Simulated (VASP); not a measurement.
# Mg2BiCl: structure and properties in VASP, part 2 of 2

What structure does Mg2BiCl take at this level, and what are its properties? The cell is invented: it takes the structure of a Materials Project entry for Mg2NCl (space group 166 there), with some of its atoms replaced by other elements, volume scaled by an estimate. It may not be a known or stable phase. Left out of this account: 1 further run (dielectric: a response that the mesh can't converge at so small a gap). The atoms of the start are displaced at random from the sites of a R-3m cell.

VASP 6.6.1; revPBE with D4; plane waves and PAW (Bi_d, Cl, Mg); invented cell.

So far, gap on the k-mesh (eV): step 2 (rough relaxation of the start cell) 0.0386; step 4 (second relaxation) 0.785; step 5 (single point with fields (revPBE + D4)) 0.774.

## 6. Band structure (revPBE + D4)

Levels along the symmetry lines show where the bands peak and cross; KPOINTS_OPT computes them in the converged potential.

Contents of INCAR:

```
SYSTEM = Mg2BiCl
PREC = Accurate
ENCUT = 400
EDIFF = 1E-06
NELM = 100
ISMEAR = 0
SIGMA = 0.05
LREAL = .FALSE.
ALGO = Normal
GGA = RE
IVDW = 13
NBANDS = 27
LORBIT = 11
LWAVE = .FALSE.
LCHARG = .FALSE.
KPAR = 2
```

Contents of POSCAR:

```
Mg2BiCl
1.0
    3.8650308500     -2.2862903600      0.0000000000
    3.8650308500      2.2862903600      0.0000000000
   -1.9854162900      0.0000000000      7.0105685200
Bi Cl Mg
1 1 2
Direct
    0.5196730490      0.5196730490      0.4975708890
    0.9228480680      0.9228480680      0.0078982370
    0.9065576030      0.9065576030      0.6774929980
    0.1398329160      0.1398329160      0.3128958760
```

Contents of KPOINTS:

```
Automatic mesh
0
Gamma
6 6 3
0 0 0
```

Contents of KPOINTS_OPT:

```
Line mode
16
Line-mode
Reciprocal
  0.00000000   0.00000000   0.00000000 GAMMA
  0.50000000   0.50000000  -1.00000000 Y

  0.50000000   0.50000000  -1.00000000 Y
  0.39015114   0.39015114  -1.18672854 F

  0.39015114   0.39015114  -1.18672854 F
  0.50000000   0.50000000  -0.50000000 L

  0.50000000   0.50000000  -0.50000000 L
  0.68282283   0.31717717  -0.50000000 I

  0.31717717  -0.31717717   0.50000000 I1
  0.00000000   0.00000000   0.50000000 Z

  0.00000000   0.00000000   0.50000000 Z
  0.60984886   0.60984886   0.18672854 F1

  0.50000000   0.50000000  -1.00000000 Y
  0.60378472   0.39621528  -1.00000000 X1

  0.39621528  -0.39621528   0.00000000 X
  0.00000000   0.00000000   0.00000000 GAMMA

  0.00000000   0.00000000   0.00000000 GAMMA
  0.50000000   0.00000000  -0.50000000 N

  0.50000000   0.00000000   0.00000000 M
  0.00000000   0.00000000   0.00000000 GAMMA
```

The projector-augmented-wave data sets are Bi_d, Cl and Mg (PBE family, release 64).

The run is started by

```sh
$ mpirun -np 2 vasp_std
```

Elapsed: 57 s, on 2 MPI ranks of Intel Xeon 6975P-C (Granite Rapids), shared host; peak memory 0.52 GiB; 1.8 min of CPU time.

Spin-orbit coupling is off here; with elements this heavy it splits and shifts levels by tenths of an eV or more. The path was typed for another setting of this lattice: F, F1, X, X1 and Y lie outside the first zone, so these labels don't mark the standard points and true extrema may be missed.

Numbers from this step:

* bands: 27
* Fermi energy: 2.979 eV
* pressure: 0.02532 GPa
* least gap on mesh and path: 0.7714 eV
* least direct gap on mesh and path: 0.7821 eV
* valence top at k: 0, 0, 0.5

Electronic bands along the path, in eV, zero at the valence-band top; v1 is the highest filled band, c1 the lowest empty one:

```
          point     v4     v3     v2     v1    c1    c2    c3    c4
              Γ  -3.66  -1.76  -0.16  -0.01  0.77  2.65  3.72  3.97
0.47 of the way  -3.73  -2.48  -1.94  -0.85  2.03  3.04  4.24  5.03
              Y  -3.84  -3.84  -1.30  -1.03  0.91  1.84  4.14  4.44
0.47 of the way  -3.84  -3.83  -1.29  -1.07  1.01  1.96  4.12  4.53
              F  -3.81  -3.75  -1.25  -1.19  1.29  2.34  3.90  4.82
0.53 of the way  -3.83  -3.81  -1.31  -1.14  1.03  1.93  4.35  4.60
              L  -3.98  -3.81  -1.41  -1.21  1.38  2.12  4.44  4.65
0.47 of the way  -3.95  -3.80  -2.32  -1.06  2.12  2.96  3.40  4.71
              I  -4.15  -3.37  -3.11  -0.87  2.11  2.68  4.40  5.11
     jump to I1  -4.15  -3.37  -3.11  -0.87  2.11  2.68  4.40  5.11
0.53 of the way  -3.97  -2.51  -2.00  -1.12  3.04  3.26  3.70  4.24
              Z  -3.66  -2.69  -0.19   0.00  1.43  3.51  3.85  4.44
0.47 of the way  -3.76  -2.90  -1.85  -0.99  1.71  2.79  4.33  5.03
             F1  -3.81  -3.75  -1.25  -1.19  1.29  2.34  3.90  4.82
      jump to Y  -3.84  -3.84  -1.30  -1.03  0.91  1.84  4.14  4.44
0.47 of the way  -3.87  -3.79  -1.77  -1.02  1.34  2.09  3.98  4.30
             X1  -3.97  -3.62  -2.64  -1.00  1.73  3.09  3.66  4.55
      jump to X  -3.97  -3.62  -2.64  -1.00  1.73  3.09  3.66  4.55
0.47 of the way  -4.04  -3.47  -1.96  -1.38  2.83  3.27  3.81  4.20
              Γ  -3.66  -1.76  -0.16  -0.01  0.77  2.65  3.72  3.97
0.47 of the way  -3.82  -2.59  -1.66  -0.65  1.82  3.08  3.81  4.81
              N  -3.91  -3.73  -1.18  -0.98  1.02  1.83  4.01  4.70
      jump to M  -4.13  -3.89  -1.38  -1.18  1.50  2.52  3.97  4.91
0.47 of the way  -3.83  -2.99  -1.60  -0.75  1.90  3.04  3.66  4.91
              Γ  -3.66  -1.76  -0.16  -0.01  0.77  2.65  3.72  3.97
```

Of the projections kept (Bi, Cl, Mg), the largest for each band there; the rest of the weight can lie on other orbitals:

```
point       v4       v3       v2       v1       c1       c2       c3       c4
    Γ  Cl 0.99  Bi 0.55  Bi 0.91  Bi 0.92  Bi 0.54  Mg 0.44  Mg 0.65  Mg 0.62
    Y  Cl 0.98  Bi 0.47  Bi 0.83  Bi 0.80  Mg 0.69  Mg 0.49  Mg 0.50  Mg 0.72
    F  Cl 0.99  Bi 0.59  Bi 0.85  Bi 0.75  Mg 0.61  Mg 0.48  Cl 0.45  Mg 0.65
    L  Cl 0.43  Cl 0.99  Bi 0.87  Bi 0.83  Mg 0.57  Mg 0.45  Mg 0.48  Mg 0.61
    I  Cl 0.97  Bi 0.65  Bi 0.56  Bi 0.79  Mg 0.70  Mg 0.57  Bi 0.44  Bi 0.50
   I1  Cl 0.97  Bi 0.65  Bi 0.56  Bi 0.79  Mg 0.70  Mg 0.57  Bi 0.44  Bi 0.50
```

The path finds the gap of the mesh within 0.02 eV, so the mesh comes close to both band edges.

## 7. Density of states (revPBE + D4)

A density of states needs more k-points than a total energy; ISMEAR = -5 takes tetrahedra, and LORBIT projects the states on the PAW spheres. The mesh is finer than in the run before.

Edit INCAR of step 6 so:

```diff
@@ -5,3 +5,3 @@
 NELM = 100
-ISMEAR = 0
+ISMEAR = -5
 SIGMA = 0.05
@@ -16 +16,2 @@
 KPAR = 2
+NEDOS = 2001
```

POSCAR is that of step 6.

Contents of KPOINTS:

```
Automatic mesh
0
Gamma
9 9 5
0 0 0
```

The run is started by

```sh
$ mpirun -np 2 vasp_std
```

Elapsed: 52 s, on 2 MPI ranks; peak memory 0.72 GiB; 100 s of CPU time.

Numbers from this step:

- irreducible k-points: 115
- free energy (TOTEN): -12.11 eV
- Fermi energy: 2.725 eV
- pressure: 0.03917 GPa
- valence top at k: 0, 0, 0.4
- gap on the k-mesh: 0.7750 eV
- least direct gap on the k-mesh: 0.7847 eV

The density of states has structure finer than the step of the table below, so its rows give means over 0.5 eV, whole bins alone (the curve runs from -12.0 to 6.21 eV). Peaks (eV: height): total -5.47: 13.8, -4.38: 6.90, -3.94: 7.74, 6.14: 6.69; Cl p -5.47: 7.06, -4.38: 3.49, -3.94: 4.25; Bi p -3.65: 0.541, -1.60: 0.993, -1.17: 1.76, 6.14: 0.400; Mg s -5.47: 0.585, 2.12: 0.306, 3.07: 0.221, 3.80: 0.231; Mg p -5.47: 0.223, 3.80: 0.369, 4.53: 0.233, 6.14: 0.358.

States under -12.0 eV and over 6.2 eV are left out. Table of density of states by energy, zero at the valence-band top; means over each step; values in states/eV/cell:

```
energy (eV)    total     Cl p     Bi p     Mg s     Mg p     Bi s
      -11.5        0        0        0        0        0        0
      -11.0    0.234   3.2e-4   8.5e-5  0.00488   8.3e-4    0.147
      -10.5     2.16  0.00207  0.00168   0.0252   0.0117     1.44
      -10.0     1.60   9.3e-4   4.5e-4  0.00521   0.0111     1.13
       -9.5        0        0        0        0        0        0
       -9.0        0        0        0        0        0        0
       -8.5        0        0        0        0        0        0
       -8.0        0        0        0        0        0        0
       -7.5        0        0        0        0        0        0
       -7.0        0        0        0        0        0        0
       -6.5        0        0        0        0        0        0
       -6.0  0.00928  0.00445   1.5e-4   4.2e-4   1.5e-4   2.2e-5
       -5.5     3.98     2.01   0.0514    0.176   0.0625   0.0294
       -5.0        0        0        0        0        0        0
       -4.5     2.43     1.24   0.0450   0.0343   0.0137  0.00521
       -4.0     5.43     2.92    0.155   0.0501   0.0367  0.00662
       -3.5     2.50    0.604    0.391   0.0916   0.0492   0.0213
       -3.0    0.791   0.0474    0.187   0.0407   0.0199   0.0196
       -2.5     1.17   0.0432    0.298   0.0633   0.0270   0.0194
       -2.0     1.51   0.0671    0.415   0.0687   0.0363   0.0126
       -1.5     2.47    0.108    0.750   0.0691   0.0677   0.0121
       -1.0     2.92   0.0957     1.01   0.0299   0.0936  0.00693
       -0.5    0.602  0.00379    0.249  0.00274   0.0202  0.00187
        0.0    0.127   3.5e-4   0.0578   9.2e-5  0.00358   6.7e-5
        0.5        0        0        0        0        0        0
        1.0   0.0676  0.00135  0.00170   0.0126  0.00104  0.00358
        1.5    0.762   0.0190   0.0253    0.127   0.0186   0.0347
        2.0     2.21   0.0596   0.0932    0.270   0.0791   0.0892
        2.5     2.10   0.0599   0.0986    0.163   0.0922   0.0725
        3.0     2.51   0.0733    0.103    0.140    0.136   0.0359
        3.5     1.39   0.0377   0.0668   0.0578   0.0849   0.0176
        4.0     3.17   0.0858    0.150    0.112    0.202   0.0533
        4.5     3.04   0.0701    0.147   0.0784    0.221   0.0346
        5.0     2.29   0.0572    0.128   0.0518    0.156   0.0258
        5.5     2.64   0.0856    0.145   0.0837    0.138   0.0219
```

The gap on this mesh is 0.77 eV. In the top eV of the valence band the largest shares in the PAW spheres are Bi p 40 %. The rest lies in smaller channels or between the spheres.

## 8. Electric field gradients (revPBE + D4)

Field gradients probe how far the charge around each nucleus departs from cubic symmetry; LASPH keeps the non-spherical terms inside the spheres.

Contents of INCAR:

```
SYSTEM = Mg2BiCl
PREC = Accurate
ENCUT = 400
EDIFF = 1E-07
NELM = 100
ISMEAR = 0
SIGMA = 0.05
LREAL = .FALSE.
ALGO = Normal
GGA = RE
IVDW = 13
NBANDS = 19
LORBIT = 11
LWAVE = .FALSE.
LCHARG = .FALSE.
KPAR = 2
LEFG = .TRUE.
LASPH = .TRUE.
```

POSCAR is that of step 7.

Contents of KPOINTS:

```
Automatic mesh
0
Gamma
5 5 3
0 0 0
```

The run is started by

```sh
$ mpirun -np 2 vasp_std
```

Run time: 12 s. Hardware: 2 MPI ranks; peak memory 0.4 GiB; 21 s of CPU time.

Numbers from this step:

| Property | Result |
| --- | --- |
| SCF cycles | 15 |
| bands | 19 |
| irreducible k-points | 24 |
| free energy (TOTEN) | -12.07 eV |
| Fermi energy | 2.992 eV |
| pressure | 0.02774 GPa |
| valence top at k | 0, 0, 0.3333 |
| gap on the k-mesh | 0.7714 eV |
| least direct gap on the k-mesh | 0.7796 eV |

Electric field gradients, by row:

```
atom  Vxx (V/Å²)  Vyy (V/Å²)  Vzz (V/Å²)  asymmetry
 Bi1       40.42        5.49      -45.91      0.761
 Cl2      -65.23      -20.86        86.1      0.515
 Mg3      -6.426       -0.18       6.605      0.946
 Mg4       8.748       3.348       -12.1      0.446
```

The largest gradient, 86.10 V/Å², sits on Cl2; times the quadrupole moment of a nucleus that has one, it gives the coupling that NMR and NQR see.

## 9. A single point (revPBE + D4), changed input

This run is made with a changed input; what comes of it follows.

Edit INCAR of step 8 so:

```diff
@@ -3,4 +3,4 @@
 ENCUT = 400
-EDIFF = 1E-07
-NELM = 100
+EDIFF = 1E-06
+NELM = 66
 ISMEAR = 0
@@ -16,3 +16,3 @@
 KPAR = 2
-LEFG = .TRUE.
-LASPH = .TRUE.
+ISIF = 2
+ICHARG = 11
```

POSCAR is that of step 8.

Contents of KPOINTS:

```
Automatic mesh
0
Gamma
6 6 3
0 0 0
```

The run is started by

```sh
$ mpirun -np 2 vasp_std
```

Elapsed: 4 s, on 2 MPI ranks.

VASP stopped before it finished a first electronic cycle.

VASP's message: “ERROR: charge density could not be read from file CHGCAR for ICHARG>10”. No number of this run is used.

The fault in the input: density file missing or never updated (ICHARG = 11). ICHARG = 11 needs the CHGCAR of a converged run, and 12 never updates the atomic density.

## 10. Summary of results

```yaml
relaxed_volume: 30.97 Å³/atom
relaxed_conventional_cell_a_b_c: 7.730, 4.573, 7.286 Å; angles 90.0, 105.8, 90.0°
space_group_after_relaxing_within_0p02_a_lengths_above_averaged_to_it: Cm (No. 8)
band_gap: 0.771 eV, indirect (least direct gap of that run 0.782 eV)
gap_among_the_points_of_the_dos_mesh_alone_an_upper_bound: 0.775 eV
largest_field_gradient_vzz: 86.10 V/Å² on Cl2
```

**Reading.** With revPBE + D4, Mg2BiCl relaxes to 30.97 Å³/atom in space group Cm and has an indirect gap of 0.771 eV. Band structure (revPBE + D4): On this path the gap is indirect, 0.77 eV, with the valence top at Z and the conduction bottom at Γ. The least direct gap is 0.78 eV. Spin-orbit coupling is left out, and with elements this heavy it would split and shift bands near the edges, and it can change the kind of a small gap. No search among competing phases was made. All values are for a static lattice at zero temperature.

[Lines on the potential files, build, host, timing and source positions are cut from VASP's logs without a mark.]

[Logs are printed without paths, hosts, clocks, repeated set-up lines and the standing remarks that a program may print on its own settings, such as how far it seeks lower states.]

[Hosts, paths, dates, database ids (printed as entryN), source tags and the programs' standing remarks are cut or masked in the printed files.]

[A measured line is paired with the nearest computed mode of its activity, which favours agreement.]

[In band tables of VASP the shares of atoms and orbitals are scaled to a sum of 1 inside the atoms' spheres.]
